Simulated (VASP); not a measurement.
# Ge8Rh7 (a cell with a defect) in VASP: notebook

The runs below take Ge8Rh7 (a cell with a defect) through single point, with PBE.

All numbers are computed with VASP 6.6.1; they aren't measurements. Logs are shortened: lines on timing, memory, paths and dates and some standing lists are left out, and cuts for length are marked.

## 1. The structure

The cell holds a defect, 15 atoms: a = 6.490 Å, b = 5.709 Å, c = 6.510 Å, α = 90.00°, β = 90.00°, γ = 90.00°.

## 2. Single point, PBE

INCAR

```
PREC     = Accurate       # precision mode
ENCUT    = 520            # plane-wave cutoff, eV
EDIFF    = 1E-6           # SCF threshold, eV
ISMEAR   = 0              # smearing method
SIGMA    = 0.1            # smearing width, eV
LREAL    = Auto         
LASPH    = T              # aspherical terms in the spheres
NELM     = 80             # most SCF steps
ALGO     = Fast           # electronic algorithm
ISIF     = 2              # what is computed and relaxed
LWAVE    = F              # write WAVECAR
LCHARG   = T              # write CHGCAR
GGA      = PE             # functional
LELF     = T              # ELF
LVHAR    = T            
NBANDS   = 122            # bands
```

KPOINTS

```
regular mesh
0
Gamma
  2 3 2
```

POSCAR

```
Ge8Rh7
1.0
    6.4902524500      0.0000000000      0.0000000000
    0.0000000000      5.7090183600      0.0000000000
    0.0000000000      0.0000000000      6.5102841000
Rh Ge
7 8
Direct
    0.2037079467      0.0038102873      0.1194654470
    1.1136338772      1.0022731824      0.5635818566
    0.6879530549      0.5042938765      0.3642278837
    0.2981589722      0.5047867809      0.1045425959
    0.7916599608      0.9928407377      0.8814877987
    0.7049132580      0.4912550325      0.9004031022
    0.3140055053      0.4937305894      0.6318799513
    0.5640695841      0.1885730492      0.1365757602
    0.4123878109      0.8101313936      0.3893194154
    0.0596030745      0.3382481678      0.3540386202
    0.9252559968      0.7248184783      0.1499306305
    0.5975044931      0.1921797988      0.6088918608
    0.4358722595      0.8060538099      0.8653267528
    0.0707722856      0.2843833909      0.8581756056
    0.9221645916      0.6600050591      0.6389114417
```

Potentials or basis: VASP PAW PBE potentials, release 64 (Rh_pv, Ge_d).

Command:

```console
$ cat potpaw_PBE.64/Rh_pv/POTCAR potpaw_PBE.64/Ge_d/POTCAR > POTCAR
$ mpirun -np 1 vasp_std > vasp.out
```

OUTCAR:

```text
PREC = Accurate
   ENCUT = 520
   EDIFF = 1E-6
   ISMEAR = 0
   LREAL = Auto
   LASPH = T
   NELM = 80
   ISIF = 2
   GGA = PE

 ion  position               nearest neighbor table
   1  0.204  0.004  0.119-  11 2.42   9 2.48  14 2.49  13 2.51   8 2.57  10 2.62   4 2.92   4 2.93
                             2 2.95   5 3.09
   2  0.114  0.002  0.564-  15 2.37  10 2.38   9 2.50  14 2.52   5 2.94   1 2.95  13 3.08   7 3.12
                             7 3.21
   3  0.688  0.504  0.364-  11 2.43  12 2.46   8 2.47   9 2.50  15 2.51  10 2.59   7 2.99   6 3.02
                             4 3.04
   4  0.298  0.505  0.105-  10 2.44  13 2.49   8 2.51  14 2.52   9 2.65  11 2.74   1 2.92   1 2.93
                             6 2.96   3 3.04   7 3.08
   5  0.792  0.993  0.881-  12 2.46  14 2.46  11 2.48   8 2.49  13 2.55  15 2.61   6 2.90   6 2.92
                             2 2.94   1 3.09
   6  0.705  0.491  0.900-  15 2.41   8 2.49  13 2.52  11 2.54  12 2.65  14 2.67   5 2.90   5 2.92
                             4 2.96   3 3.02   7 3.08
   7  0.314  0.494  0.632-  14 2.47  13 2.47   9 2.48  12 2.52  10 2.61  15 2.71   3 2.99   4 3.08
                             6 3.08   2 3.12   2 3.21
   8  0.564  0.189  0.137-   3 2.47   6 2.49   5 2.49   4 2.51   1 2.57   9 2.89
   9  0.412  0.810  0.389-   1 2.48   7 2.48   2 2.50   3 2.50   4 2.65  12 2.87   8 2.89
  10  0.060  0.338  0.354-   2 2.38   4 2.44   3 2.59   7 2.61   1 2.62  11 2.72  15 2.76
  11  0.925  0.725  0.150-   1 2.42   3 2.43   5 2.48   6 2.54  10 2.72   4 2.74
  12  0.598  0.192  0.609-   5 2.46   3 2.46   7 2.52   6 2.65   9 2.87
  13  0.436  0.806  0.865-   7 2.47   4 2.49   1 2.51   6 2.52   5 2.55   2 3.08
  14  0.071  0.284  0.858-   5 2.46   7 2.47   1 2.49   4 2.52   2 2.52   6 2.67  15 2.75
  15  0.922  0.660  0.639-   2 2.37   6 2.41   3 2.51   5 2.61   7 2.71  14 2.75  10 2.76

  LATTYP: Found a simple orthorhombic cell.
 ALAT       =     5.7090183600
 B/A-ratio  =     1.1368421050
 C/A-ratio  =     1.1403508781

  Lattice vectors:

 A1 = (   0.0000000000,  -5.7090183600,   0.0000000000)
 A2 = (   6.4902524500,   0.0000000000,   0.0000000000)
 A3 = (   0.0000000000,   0.0000000000,   6.5102841000)

Analysis of symmetry for initial positions (statically):
=====================================================================
 Subroutine PRICEL returns:
 Original cell was already a primitive cell.

 Routine SETGRP: Setting up the symmetry group for a
 simple orthorhombic supercell.

 Subroutine GETGRP returns: Found  1 space group operations
 (whereof  1 operations were pure point group operations)
 out of a pool of  8 trial point group operations.

The static configuration has the point symmetry C_1 .

Analysis of symmetry for dynamics (positions and initial velocities):
[... 142 lines left out ...]
  Fermi-wavevector in a.u.,A,eV,Ry     =   1.580352  2.986432 33.980707  2.497512
  Thomas-Fermi vector in A             =   2.680592
   LORBIT       =      0    0 simple, 1 ext, 2 COOP (PROOUT), +10 PAW based schemes
   GGA     = PE    functional components
   LHFCALC =     F    Hartree Fock is set to
   AEXX    =    0.0000 exact exchange contribution
   IVDW    =     0    specifies the selected vdW correction
   LEPSILON=     F    determine dielectric tensor
   LRPA    =     F    only Hartree local field effects (RPA)
 non-spin polarized calculation
 RMM-DIIS sequential band-by-band and
 Gauss-broadening in eV      SIGMA  =   0.10
  energy-cutoff  :      520.00
  volume of cell :      241.23
 maximum number of plane-waves:      6540
   NGX = 25   NGY = 21   NGZ = 25

 number of electron     217.0000003 magnetization

 Free energy of the ion-electron system (eV)
  ---------------------------------------------------
  ext. energy  EPLUGINS =         0.00000000
  ---------------------------------------------------
  free energy    TOTEN  =       -92.50727623 eV

  energy without entropy =      -92.46718725  energy(sigma->0) =      -92.48723174

 E-fermi :   8.6067     XC(G=0): -12.3813

 val. band max:        8.5477548760   @ k =   0.5000   0.0000   0.0000
 cond. band min:       8.6417599895   @ k =   0.5000   0.3333   0.0000
 fundamental gap:      0.0940051134
 Fermi energy:         8.6066893156

 k-point     1 :       0.0000    0.0000    0.0000
  band No.  band energies     occupation
      1     -37.8556      2.00000
      2     -37.8390      2.00000
      3     -37.8142      2.00000
      4     -37.7798      2.00000
      5     -37.7430      2.00000
      6     -37.6966      2.00000
[... 973 lines left out ...]
    119      11.5408      0.00000
    120      11.6838      0.00000
 [bands above 120 left out]

------------------------ aborting loop because EDIFF is reached ----------------------------------------

  FORCE on cell =-STRESS in cart. coord.  units (eV):
  Direction    XX          YY          ZZ          XY          YZ          ZX
  --------------------------------------------------------------------------------------
  -------------------------------------------------------------------------------------
  Total       -0.7668030      5.6766971      8.8265993      3.1359471     -4.9263043     -1.5781995
  in kB       -5.0929734     37.7036448     58.6247526     20.8284209    -32.7196648    -10.4821295
  external PRESSURE =      30.4118080 kB  Pullay stress =       0.0000000 kB

 VOLUME and BASIS-vectors are now :
 -----------------------------------------------------------------------------
  energy-cutoff  :      520.00
  volume of cell :      241.23
      direct lattice vectors                 reciprocal lattice vectors
     6.490252450  0.000000000  0.000000000     0.154077212  0.000000000  0.000000000
     0.000000000  5.709018360  0.000000000     0.000000000  0.175161462  0.000000000
     0.000000000  0.000000000  6.510284100     0.000000000  0.000000000  0.153603128

 POSITION                                       TOTAL-FORCE (eV/Angst)
 -----------------------------------------------------------------------------------
      1.32212      0.02175      0.77775        -0.145645     -0.032572     -0.029886
      0.73751      0.01298      3.66908         1.439705      0.037427      0.804620
      4.46499      2.87902      2.37123        -0.049824     -0.006581     -0.127303
      1.93513      2.88184      0.68060        -0.028550     -0.038463      0.129199
      5.13807      5.66815      5.73874        -0.095643     -0.008466     -0.065516
      4.57506      2.80458      5.86188        -0.114265     -0.000920     -0.183319
      2.03798      2.81872      4.11372        -0.088084     -0.009866     -0.063786
      3.66095      1.07657      0.88915        -0.010625     -0.039437     -0.030323
      2.67650      4.62506      2.53458         0.150211     -0.109554     -0.214377
      0.38684      1.93107      2.30489        -0.251228     -0.225969      0.077093
      6.00515      4.13800      0.97609        -0.001085     -0.193827     -0.192225
      3.87796      1.09716      3.96406        -0.198498      0.135014      0.067564
      2.82892      4.60178      5.63352        -0.168976     -0.017165     -0.055398
      0.45933      1.62355      5.58697        -0.238328      0.307127      0.189877
      5.98508      3.76798      4.15950        -0.199166      0.203253     -0.306220
 -----------------------------------------------------------------------------------
    total drift:                               -0.001468     -0.004677      0.004743

  FREE ENERGIE OF THE ION-ELECTRON SYSTEM (eV)
  ---------------------------------------------------
  free  energy   TOTEN  =       -92.5072762289 eV

  energy  without entropy=      -92.4671872473  energy(sigma->0) =      -92.48723174
```

Run time: 7.5 min. Hardware: 1 thread of Intel Xeon Platinum 8488C (Sapphire Rapids), shared host; peak memory 0.39 GiB.

What came out:

* Free energy: -92.5073 eV
* Pressure: 3.0 GPa
* Largest force: 1.650 eV/Å
* Band gap on the k mesh: none (metal or under the smearing width)

Forces in eV/Å, atoms in the order of the input:
```
Rh  -0.146 -0.033 -0.030
Rh   1.440  0.037  0.805
Rh  -0.050 -0.007 -0.127
Rh  -0.029 -0.038  0.129
Rh  -0.096 -0.008 -0.066
Rh  -0.114 -0.001 -0.183
Rh  -0.088 -0.010 -0.064
Ge  -0.011 -0.039 -0.030
Ge   0.150 -0.110 -0.214
Ge  -0.251 -0.226  0.077
Ge  -0.001 -0.194 -0.192
Ge  -0.198  0.135  0.068
Ge  -0.169 -0.017 -0.055
Ge  -0.238  0.307  0.190
Ge  -0.199  0.203 -0.306
```

Caveat: the k mesh is coarse (spacing up to 0.48 Å⁻¹), so the values aren't converged.

[end of part 1 of 2]
